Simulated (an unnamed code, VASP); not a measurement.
## TaC (Tantalcarbide) in two plane-wave programs

Aim: how closely do two programs agree when they are given the same cell, functional and k mesh?

Method: plane waves, with VASP 6.6.1 beside it; zone-centre phonons at PBEsol and zone-centre phonons at PBEsol with D3(BJ), in the unnamed code.

### 1. Set-up

Symmetry: Fm-3m, No. 225, cubic system. The conventional cell has a = 4.444 Å, b = 4.444 Å, c = 4.444 Å, α = 90.00°, β = 90.00°, γ = 90.00°. Ta has 6 C at 2.22 Å nearest. Nearest to C lie 6 Ta at 2.22 Å. Farther neighbours are not listed.

As a file:

```xyz
2
Lattice="0.0000 2.2218 2.2218 2.2218 0.0000 2.2218 2.2218 2.2218 0.0000" Properties=species:S:1:pos:R:3 pbc="T T T"
Ta    0.0000    0.0000    0.0000
C     2.2218    2.2218    2.2218
```

### 2. VASP: zone-centre phonons, PBEsol

Second derivatives magnify differences that forces hide, and they need a tight electronic threshold.

Lines of VASP's logs that name or quote its potential files are left out.

INCAR

```
SYSTEM = TaC
PREC = Accurate
ENCUT = 520
EDIFF = 1E-08
NELM = 100
ISMEAR = 1
SIGMA = 0.15
LREAL = .FALSE.
ALGO = Normal
GGA = PS
NBANDS = 13
LASPH = .TRUE.
LORBIT = 11
LWAVE = .FALSE.
LCHARG = .FALSE.
KPAR = 8
IBRION = 8
ISIF = 2
```

POSCAR

```
TaC
1.0
    0.0000000000      2.2218427409      2.2218427409
    2.2218427409      0.0000000000      2.2218427409
    2.2218427409      2.2218427409      0.0000000000
Ta C
1 1
Direct
    0.0000000000      0.0000000000      0.0000000000
    0.5000000000      0.5000000000      0.5000000000
```

KPOINTS

```
Automatic mesh
0
Gamma
18 18 18
0 0 0
```

Potentials, in the order of the species: Ta_pv and C (PBE family, release 64).

Command:

```bash
mpirun -np 8 vasp_std
```

Numbers of over 12 decimals in the logs are rounded to 6 here.

The log of the run:

```text
[banner, memory and clock lines left out]
running    8 mpi-ranks, on    1 nodes
 distrk:  each k-point on    1 cores,    8 groups
 distr:  one band on    1 cores,    1 groups

 POSCAR found type information on POSCAR TaC
 POSCAR found :  2 types and       2 ions
|                                                                             |
|           W    W    AA    RRRRR   N    N  II  N    N   GGGG   !!!           |
|           W    W   A  A   R    R  NN   N  II  NN   N  G    G  !!!           |
|           W    W  A    A  R    R  N N  N  II  N N  N  G       !!!           |
|           W WW W  AAAAAA  RRRRR   N  N N  II  N  N N  G  GGG   !            |
|           WW  WW  A    A  R   R   N   NN  II  N   NN  G    G                |
|           W    W  A    A  R    R  N    N  II  N    N   GGGG   !!!           |
|                                                                             |
|     For optimal performance we recommend to set                             |
|       NCORE = 2 up to number-of-cores-per-socket                            |
|     NCORE specifies how many cores store one orbital (NPAR=cpu/NCORE).      |
|     This setting can greatly improve the performance of VASP for DFT.       |
|     The default, NCORE=1 might be grossly inefficient on modern             |
|     multi-core architectures or massively parallel machines. Do your        |
|     Unfortunately you need to use the default for GW and RPA                |
|     calculations (for HF NCORE is supported but not extensively tested      |
|     yet).                                                                   |
|                                                                             |

|                                                                             |
|               ----> ADVICE to this user running VASP <----                  |
|                                                                             |
|     You enforced a specific xc type in the INCAR file but a different       |
|     [... a line on the potential file left out ...]
|     I HOPE YOU KNOW WHAT YOU ARE DOING!                                     |
|                                                                             |

 LDA part: xc-table for (Slater+PW92), standard interpolation
 POSCAR, INCAR and KPOINTS ok, starting setup
 FFT: planning ... GRIDC
 FFT: planning ... GRID_SOFT
 FFT: planning ... GRID
 WAVECAR not read
 entering main loop
       N       E                     dE             d eps       ncg     rms          rms(c)
DAV:   2    -0.239440814037E+02   -0.10384E+03   -0.99024E+02  6188   0.298E+02
DAV:   3    -0.267533409923E+02   -0.28093E+01   -0.27849E+01  6111   0.446E+01
DAV:   4    -0.267732786641E+02   -0.19938E-01   -0.19929E-01  5696   0.400E+00
DAV:   5    -0.267734040954E+02   -0.12543E-03   -0.12543E-03  6093   0.293E-01    0.252E+01
DAV:   6    -0.235910907448E+02    0.31823E+01   -0.83565E+00  5882   0.260E+01    0.952E+00
DAV:   7    -0.235521109648E+02    0.38980E-01   -0.41258E-01  5930   0.493E+00    0.607E+00
DAV:   8    -0.235229791608E+02    0.29132E-01   -0.10294E-01  5985   0.243E+00    0.108E+00
DAV:   9    -0.235183837698E+02    0.45954E-02   -0.13047E-02  5915   0.724E-01    0.123E-01
DAV:  10    -0.235183539658E+02    0.29804E-04   -0.83751E-04  6364   0.348E-01    0.498E-02
DAV:  11    -0.235182886340E+02    0.65332E-04   -0.10484E-04  5955   0.977E-02    0.115E-02
DAV:  12    -0.235182882924E+02    0.34152E-06   -0.16038E-05  6185   0.337E-02    0.462E-03
DAV:  13    -0.235182877498E+02    0.54259E-06   -0.45745E-07  6082   0.648E-03    0.410E-03
DAV:  14    -0.235182877218E+02    0.27996E-07   -0.12944E-07  6020   0.264E-03    0.556E-04
DAV:  15    -0.235182877232E+02   -0.13088E-08   -0.43270E-09  2910   0.550E-04
   1 F= -.23518288E+02 E0= -.23517505E+02  d E =-.234668E-02
 Linear response reoptimize wavefunctions to high precision
DAV:   1    -0.235182877249E+02   -0.17519E-08   -0.11577E-09  4463   0.271E-04
DAV:   2    -0.235182877249E+02   -0.37517E-10   -0.91194E-11  2605   0.781E-05
 Linear response DOF=           2
 Linear response progress:
  Degree of freedom:   1/  2
       N       E                     dE             d eps       ncg     rms          rms(c)
RMM:   1    -0.141642244987E+00   -0.14164E+00    0.10909E+01 12898   0.265E+01
RMM:   2    -0.170705719963E+00   -0.29063E-01   -0.28209E-02 19474   0.160E+00    0.121E-01
RMM:   3    -0.169677905175E+00    0.10278E-02   -0.16906E-03 22862   0.303E-01    0.590E-02
RMM:   4    -0.168891842077E+00    0.78606E-03   -0.25957E-04 24340   0.122E-01    0.208E-02
RMM:   5    -0.168644349239E+00    0.24749E-03   -0.24113E-05 24833   0.286E-02    0.443E-03
RMM:   6    -0.168632521780E+00    0.11827E-04   -0.31515E-06 23805   0.944E-03    0.989E-04
RMM:   7    -0.168628308781E+00    0.42130E-05   -0.26207E-06 25472   0.317E-03    0.368E-04
RMM:   8    -0.168629140780E+00   -0.83200E-06   -0.10428E-06 24846   0.134E-03    0.108E-04
RMM:   9    -0.168630277836E+00   -0.11371E-05   -0.66734E-07 24452   0.609E-04    0.472E-05
RMM:  10    -0.168630676524E+00   -0.39869E-06   -0.30883E-07 24732   0.320E-04    0.237E-05
RMM:  11    -0.168630969719E+00   -0.29319E-06   -0.17805E-07 24419   0.187E-04    0.423E-06
RMM:  12    -0.168630993538E+00   -0.23820E-07   -0.89261E-08 26017   0.962E-05    0.146E-06
RMM:  13    -0.168631003264E+00   -0.97253E-08   -0.60776E-08 24915   0.538E-05    0.173E-06
 first order change of Fermi-energy   0.21807E-03
 force on displaced ion       1 direction 1 : -13.051   0.000   0.000
 Linear response progress:
  Degree of freedom:   2/  2
       N       E                     dE             d eps       ncg     rms          rms(c)
RMM:   1    -0.123904569309E+00   -0.12390E+00    0.33230E-02 27407   0.213E+00
RMM:   2    -0.119593173827E+00    0.43114E-02   -0.33748E-03 21535   0.398E-01    0.149E-01
RMM:   3    -0.119915041297E+00   -0.32187E-03   -0.81175E-04 18888   0.178E-01    0.703E-02
RMM:   4    -0.120765704000E+00   -0.85066E-03   -0.43772E-04 19974   0.125E-01    0.169E-02
RMM:   5    -0.120798177519E+00   -0.32474E-04   -0.18070E-05 22145   0.329E-02    0.317E-03
RMM:   6    -0.120808135372E+00   -0.99579E-05   -0.13774E-06 22141   0.762E-03    0.125E-03
RMM:   7    -0.120799697620E+00    0.84378E-05   -0.15713E-07 22618   0.235E-03    0.218E-04
RMM:   8    -0.120801923759E+00   -0.22261E-05   -0.42874E-08 22962   0.758E-04    0.117E-04
RMM:   9    -0.120800811171E+00    0.11126E-05    0.10981E-08 22603   0.287E-04    0.166E-05
RMM:  10    -0.120800696337E+00    0.11483E-06   -0.31453E-08 25350   0.895E-05    0.865E-06
RMM:  11    -0.120800763869E+00   -0.67532E-07   -0.11785E-08 23669   0.273E-05    0.164E-06
RMM:  12    -0.120800782510E+00   -0.18641E-07    0.27751E-09 23242   0.946E-06    0.863E-07
RMM:  13    -0.120800782464E+00    0.46001E-10   -0.10199E-09 14551   0.301E-06    0.372E-07
 first order change of Fermi-energy   0.14030E-03
 force on displaced ion       2 direction 1 : -13.050   0.000   0.000
 Linear response finished
```

OUTCAR, selected parts (step 2):

```text
ion  position               nearest neighbor table
   1  0.000  0.000  0.000-   2 2.22   2 2.22   2 2.22   2 2.22   2 2.22   2 2.22
   2  0.500  0.500  0.500-   1 2.22   1 2.22   1 2.22   1 2.22   1 2.22   1 2.22

  LATTYP: Found a face centered cubic cell.
 ALAT       =     4.4436854818

 Subroutine GETGRP returns: Found 48 space group operations
 (whereof 48 operations were pure point group operations)

The static configuration has the point symmetry O_h .

 Found    195 irreducible k-points:

   k-points           NKPTS =    195   k-points in BZ     NKDIM =    195   number of bands    NBANDS=     13

   dimension x,y,z NGX =    24 NGY =   24 NGZ =   24
   dimension x,y,z NGXF=    48 NGYF=   48 NGZF=   48

   ENCUT  =  520.0 eV  38.22 Ry    6.18 a.u.   5.84  5.84  5.84*2*pi/ulx,y,z

   NELECT =      15.0000    total number of electrons

 k-points in reciprocal lattice and weights: Automatic mesh
   0.00000000  0.00000000  0.00000000       0.000
   0.05555556  0.00000000  0.00000000       0.001
   0.11111111  0.00000000  0.00000000       0.001
   0.16666667  0.00000000  0.00000000       0.001
   0.22222222  0.00000000  0.00000000       0.001
   0.27777778  0.00000000  0.00000000       0.001
   0.33333333  0.00000000  0.00000000       0.001
   0.38888889  0.00000000  0.00000000       0.001
   0.44444444  0.00000000  0.00000000       0.001
[...]
-0.27777778  0.44444444  0.22222222       0.004
  -0.27777778  0.50000000  0.22222222       0.002

 average (electrostatic) potential at core
       1 -34.9108       2 -46.8375

  Total       -0.0008029     -0.0008029     -0.0008029     -0.0000000      0.0000000     -0.0000000
  in kB       -0.0586398     -0.0586398     -0.0586398     -0.0000000      0.0000000     -0.0000000
  external PRESSURE =      -0.0586398 kB  Pullay stress =       0.0000000 kB

  energy-cutoff  :      520.00
  volume of cell :       21.94
      direct lattice vectors                 reciprocal lattice vectors
     0.000000000  2.221842741  2.221842741    -0.225038429  0.225038429  0.225038429
     2.221842741  0.000000000  2.221842741     0.225038429 -0.225038429  0.225038429
     2.221842741  2.221842741  0.000000000     0.225038429  0.225038429 -0.225038429

 POSITION                                       TOTAL-FORCE (eV/Angst)
 -----------------------------------------------------------------------------------
      0.00000      0.00000      0.00000        -0.000000     -0.000000      0.000000
      2.22184      2.22184      2.22184         0.000000      0.000000     -0.000000
 -----------------------------------------------------------------------------------
    total drift:                                0.000000     -0.000000     -0.000000

 Eigenvectors and eigenvalues of the dynamical matrix
 ----------------------------------------------------

   1 f  =   16.827795 THz   105.732151 2PiTHz  561.314805 cm-1    69.594135 meV
             X         Y         Z           dx          dy          dz
      0.000000  0.000000  0.000000     0.000000    0.249497    0.000000
      2.221843  2.221843  2.221843     0.000000   -0.968376    0.000000

   2 f  =   16.827795 THz   105.732151 2PiTHz  561.314805 cm-1    69.594135 meV
             X         Y         Z           dx          dy          dz
      0.000000  0.000000  0.000000    -0.249497    0.000000    0.000000
      2.221843  2.221843  2.221843     0.968376    0.000000    0.000000

   3 f  =   16.827795 THz   105.732151 2PiTHz  561.314805 cm-1    69.594135 meV
             X         Y         Z           dx          dy          dz
      0.000000  0.000000  0.000000     0.000000    0.000000   -0.249497
      2.221843  2.221843  2.221843     0.000000    0.000000    0.968376

   4 f/i=    0.000078 THz     0.000490 2PiTHz    0.002603 cm-1     0.000323 meV
             X         Y         Z           dx          dy          dz
      0.000000  0.000000  0.000000     0.968376    0.000000    0.000000
      2.221843  2.221843  2.221843     0.249497    0.000000    0.000000

   5 f/i=    0.000078 THz     0.000490 2PiTHz    0.002603 cm-1     0.000323 meV
             X         Y         Z           dx          dy          dz
      0.000000  0.000000  0.000000     0.000000    0.000000    0.968376
      2.221843  2.221843  2.221843     0.000000    0.000000    0.249497

   6 f/i=    0.000078 THz     0.000490 2PiTHz    0.002603 cm-1     0.000323 meV
             X         Y         Z           dx          dy          dz
      0.000000  0.000000  0.000000     0.000000   -0.968376    0.000000
      2.221843  2.221843  2.221843     0.000000   -0.249497    0.000000

 ELASTIC MODULI CONTR FROM IONIC RELAXATION (kBar)
 Direction    XX          YY          ZZ          XY          YZ          ZX
 --------------------------------------------------------------------------------
 XX           0.0000      0.0000      0.0000      0.0000      0.0000      0.0000
 YY           0.0000      0.0000      0.0000      0.0000      0.0000      0.0000
 ZZ           0.0000      0.0000      0.0000      0.0000      0.0000      0.0000
 XY           0.0000      0.0000      0.0000      0.0000      0.0000      0.0000
 YZ           0.0000      0.0000      0.0000      0.0000      0.0000      0.0000
 ZX           0.0000      0.0000      0.0000      0.0000      0.0000      0.0000
 --------------------------------------------------------------------------------
```

This run has no spin polarisation. Its electron count is odd, so without a moment it is a metal by construction. Energies printed during the response cycles are not total energies of the cell. The PAW data sets were made with PBE, which is usual practice but a small mismatch for other functionals.

### 3. The unnamed code: zone-centre phonons, PBEsol

The unnamed code runs on its default PAW (the set named soft_2) files.

The same cell, functional, mesh and smearing now go to the unnamed code, which takes its cutoff from its data sets.

input.yaml

```yaml
crystal:
  lattice:
    - [0.0, 2.2218427409, 2.2218427409]
    - [2.2218427409, 0.0, 2.2218427409]
    - [2.2218427409, 2.2218427409, 0.0]
  atoms:
    - { symbol: Ta, position: [0.0, 0.0, 0.0] }
    - { symbol: C, position: [0.5, 0.5, 0.5] }
hamiltonian:
  xc: pbesol
  pseudopotentials: { kind: paw }
kpoints:
  mp_grid: { grid: [18, 18, 18] }
scf:
  occupations: { method: methfessel_paxton, width: 0.15 }
phonons:
  method: dfpt
  qpoints: [[0, 0, 0]]
```

Command:

```bash
dft run input.yaml --threads 4 --pin off --max-ram 9216MiB --backend cpu --events-out ev --progress --plain --runs-dir out
```

The log of the run:

```text
Engine: dft, aarch64-unknown-linux-gnu
Pseudopotentials: kind: paw
Pseudopotential: Ta, paw, valence charge 13, recommended cutoff 420 eV (normal), Ta.paw
Pseudopotential: C, paw, valence charge 4, recommended cutoff 420 eV (normal), C.paw
Functional definition: PBEsol
  exchange = pbesol_x
  correlation = pbesol_c
Crystal: 2 atoms, lattice volume = 21.937 Å³
Basis set: ecut = 420 eV, 411 PW (Γ), exchange–correlation on 48×48×48 points (8 copies of the dense FFT grid, shifted against one another)
Bands: 13, of which v1, the nominal top of the filled ones, is band 9 counted from 1 (8 counted from 0)
Symmetry: 48 space group operations
k-points: 480 of 5832 (irreducible under 8 space group operations, time reversal used)
Non-local potential: Ta, projectors of the file, l = 0: 3, l = 1: 2, l = 2: 2, l = 3: 1
Non-local potential: C, projectors of the file, l = 0: 2, l = 1: 2, l = 2: 1
PAW form: soft (Blöchl's): semilocal exchange-correlation on the pseudo side does not see the compensation charge
PAW frozen core: Ta, regenerated for the run's functional, and the local potential with it (the file was generated under x = pbe(κ = 0.804, μ = 0.219515), c = pbe(β = 0.066725))
PAW frozen core: C, regenerated for the run's functional, and the local potential with it (the file was generated under x = pbe(κ = 0.804, μ = 0.219515), c = pbe(β = 0.066725))
PAW one-centre angular grid: Ta, 590 points (default); XC on 64 Gauss nodes
PAW one-centre angular grid: C, 110 points (default); XC on 64 Gauss nodes
Initial density: superposition of atomic densities (neutral atoms: chi_scale 0, normalization atom), corrected by the library's trained network
Initial wavefunctions: pseudopotential atomic-orbital guess
Functional: x = pbesol(κ = 0.804, μ = 0.123457), c = pbesol(β = 0.046)
SCF iter   1: F=—  HF=-10054.544771 eV  |F-HF|=—  |Δ(HF+E_count)|=         —  Δρ=8.90e-3  dr2=2.08e-2  ethr=1.77e-3  ⟨swp⟩=5.2  Hψ=73492  notcnv=0  defer=282
automatic band count: the SCF goes on with 17 bands, as 13 were too few: they end inside the smearing window of the response
preconditioner: auto → none  [metal: Δε(μ)=0.007 eV  Ē_g=14.701 eV  σ=0.150 eV  W_gap=0.04  n_scr=8 (ndim 8)  ℏωp=23.8 eV  f_vac=0.000  D(μ)=1.12/eV (n_scr^D=14)  sad-step TF]
SCF iter   2: F=—  HF=-10054.542171 eV  |F-HF|=—  |Δ(HF+E_count)|=   2.60e-3  S|Δr|=    0.00e0  Δρ=6.23e-3  dr2=1.07e-2  ethr=1.22e-4  ⟨swp⟩=1.0  Hψ=12000  notcnv=0  defer=281
SCF iter   3: F=—  HF=-10054.539680 eV  |F-HF|=—  |Δ(HF+E_count)|=   2.49e-3  S|Δr|=    0.00e0  Δρ=7.56e-4  dr2=8.80e-5  ethr=6.30e-5  ⟨swp⟩=1.8  Hψ=7760  notcnv=0  defer=281
SCF iter   4: F=—  HF=-10054.539632 eV  |F-HF|=—  |Δ(HF+E_count)|=   4.83e-5  S|Δr|=    0.00e0  Δρ=1.25e-4  dr2=2.80e-6  ethr=5.18e-7  ⟨swp⟩=2.1  Hψ=8664  notcnv=0  defer=281
SCF iter   5: F=—  HF=-10054.539632 eV  |F-HF|=—  |Δ(HF+E_count)|=   3.61e-7  S|Δr|=    0.00e0  Δρ=2.28e-5  dr2=1.18e-7  ethr=1.65e-8  ⟨swp⟩=2.3  Hψ=9221  notcnv=0  defer=281
SCF iter   6: F=—  HF=-10054.539632 eV  |F-HF|=—  |Δ(HF+E_count)|=   3.16e-7  S|Δr|=    0.00e0  Δρ=2.64e-6  dr2=7.53e-10  ethr=6.97e-10  ⟨swp⟩=1.9  Hψ=8225  notcnv=0  defer=281
SCF iter   7: F=-10054.539632 eV  HF=-10054.539632 eV  |F-HF|=3.64e-12  |Δ(HF+E_count)|=  1.06e-10  S|Δr|=    0.00e0  Δρ=1.05e-7  dr2=1.26e-12  ethr=1.00e-12  ⟨swp⟩=8.3  Hψ=42297  notcnv=0
SCF 1 converged in 7 iterations: F = -10054.539632 eV  dr2 = 1.26e-12
  greatest PAW one-centre occupation: 1.000 electrons in one spin orbital (limit 2), on the Ta atom at site 0 (counted from 0), in its partial waves of l = 0
DFPT response loops at Γ: preconditioner auto → Kerker (q_TF=auto, 2.615 Å⁻¹) (partly filled bands, converged f_vac=0.000); β = 1.00, the filter's whole step (`scf.mixing.beta` (0.50) is not read by the response loops under this deck's `scf.mixing.preconditioner`; to damp them name `kerker` or `kerker_dos`, under which they read `scf.mixing.beta`, and type it under 1.00, their step now; both keys bind the ground state too); Broyden in place of MSR1
SCF converged after 7 iterations
Stability not checked: this state was not tested for a lower state beside it, because cold or Methfessel-Paxton smearing, or corrected tetrahedra, fill the levels in a way that the test cannot read (fill_not_monotonic; see scf.lower_state_search)
Free energy (F): -10054.539632 eV
Harris-Foulkes:  -10054.539632 eV  (|F-HF|=3.64e-12)
Internal energy: -10054.537302 eV  (E = F + TS)
E sigma→0 (E₀):  -10054.539049 eV
Entropy (-TS):   -0.002330 eV (-1.165 meV/atom)
Fermi energy:    20.008294 eV
--- Per-component energies (eV) ---
  E_band       = -63.566671
  E_kinetic    = 457.217701
  E_local      = -550.079921  (includes V_loc(G=0)·N_el)
  E_nonlocal   = 43.814682
  E_hartree    = 186.636695
  E_xc         = -266.443636
  E_vxc        = -265.432655  (∫ρ·V_xc dr)
  E_paw        = -8368.008654  (= ΣΔE_a)
  E_vpaw       = -122.360026  (= ΣTr[D̂ρ^β])
  E_aug_tail   = 0.000134  (compensation charges beyond the density's cutoff)
  E_ewald      = -1557.909049
  E_core_change = 0.234747  (= ΣΔE_core)
  E_smearing   = -0.002330  (= −TS)
  E_closure    = 0.000000  (closes the sum)
  Σ components = -10054.539632   (vs F -10054.539632, Δ=0.00e0)
--- Band table (eV; the first three rows and the last of 480) ---
  k-point 0: bands = [... 5 lower, 18.6611, 18.6611, 18.6611, 19.5756, 19.5756, 19.5756, 20.6864, 20.6864, ... 4 higher]
  k-point 1: bands = [... 5 lower, 18.1712, 18.4879, 18.4879, 19.2063, 19.2063, 19.8764, 21.4036, 21.4036, ... 4 higher]
  k-point 2: bands = [... 5 lower, 17.2841, 17.7632, 17.7632, 19.2682, 19.2682, 20.2597, 22.5847, 22.5847, ... 4 higher]
  k-point 479: bands = [... 5 lower, 14.7979, 14.9995, 15.0431, 21.1366, 22.1731, 24.1986, 25.0024, 26.5670, ... 4 higher]
--- Phonons (Γ-DFPT): 2 representative perturbations + reference, on 480 of 5832 k-points (Σ response iterations 6) ---
  k mesh reduced under 8 symmetry operations, with k and −k counted as one. Each operation leaves every solved perturbation unchanged. A smaller set is not used because it would not reduce the number of displacements times k-points to solve
  ASR residual: 6.432e-5 → 0.000e0 eV/Å²; symmetrization residual: 1.210e-7 eV/Å²
  ASR residual per site (eV/Å²): 6.43e-5 2.82e-5
  Γ frequencies (cm⁻¹): 0.00 0.00 0.00 560.32 560.32 560.32
  non-analytic LO–TO correction: not included (Born effective charges unavailable; polar crystals: no LO–TO splitting at Γ)
--- Phonons (arbitrary-q DFPT): 1 explicit q-point ---
  q = [0, 0, 0] (of the zone-centre solve; hermiticity 1.86e-8, symmetrization 1.11e-14): -0.00 0.00 0.00 560.32 560.32 560.32
  sum rule: each row above includes the acoustic sum rule's correction from the zone centre's row sums; it moved no ω² by more than (0.80 cm⁻¹)²
```

The job ended after 20 s (4 threads of Arm Neoverse N1, shared host; peak memory 0.67 GiB).

[end of part 1 of 2]

[Lines on the potential files, build, host, timing and source positions are cut from VASP's logs without a mark.]

[Logs are printed without paths, hosts, clocks, repeated set-up lines and the standing remarks that a program may print on its own settings, such as how far it seeks lower states.]

[Hosts, paths, dates, database ids (printed as entryN), source tags and the programs' standing remarks are cut or masked in the printed files.]
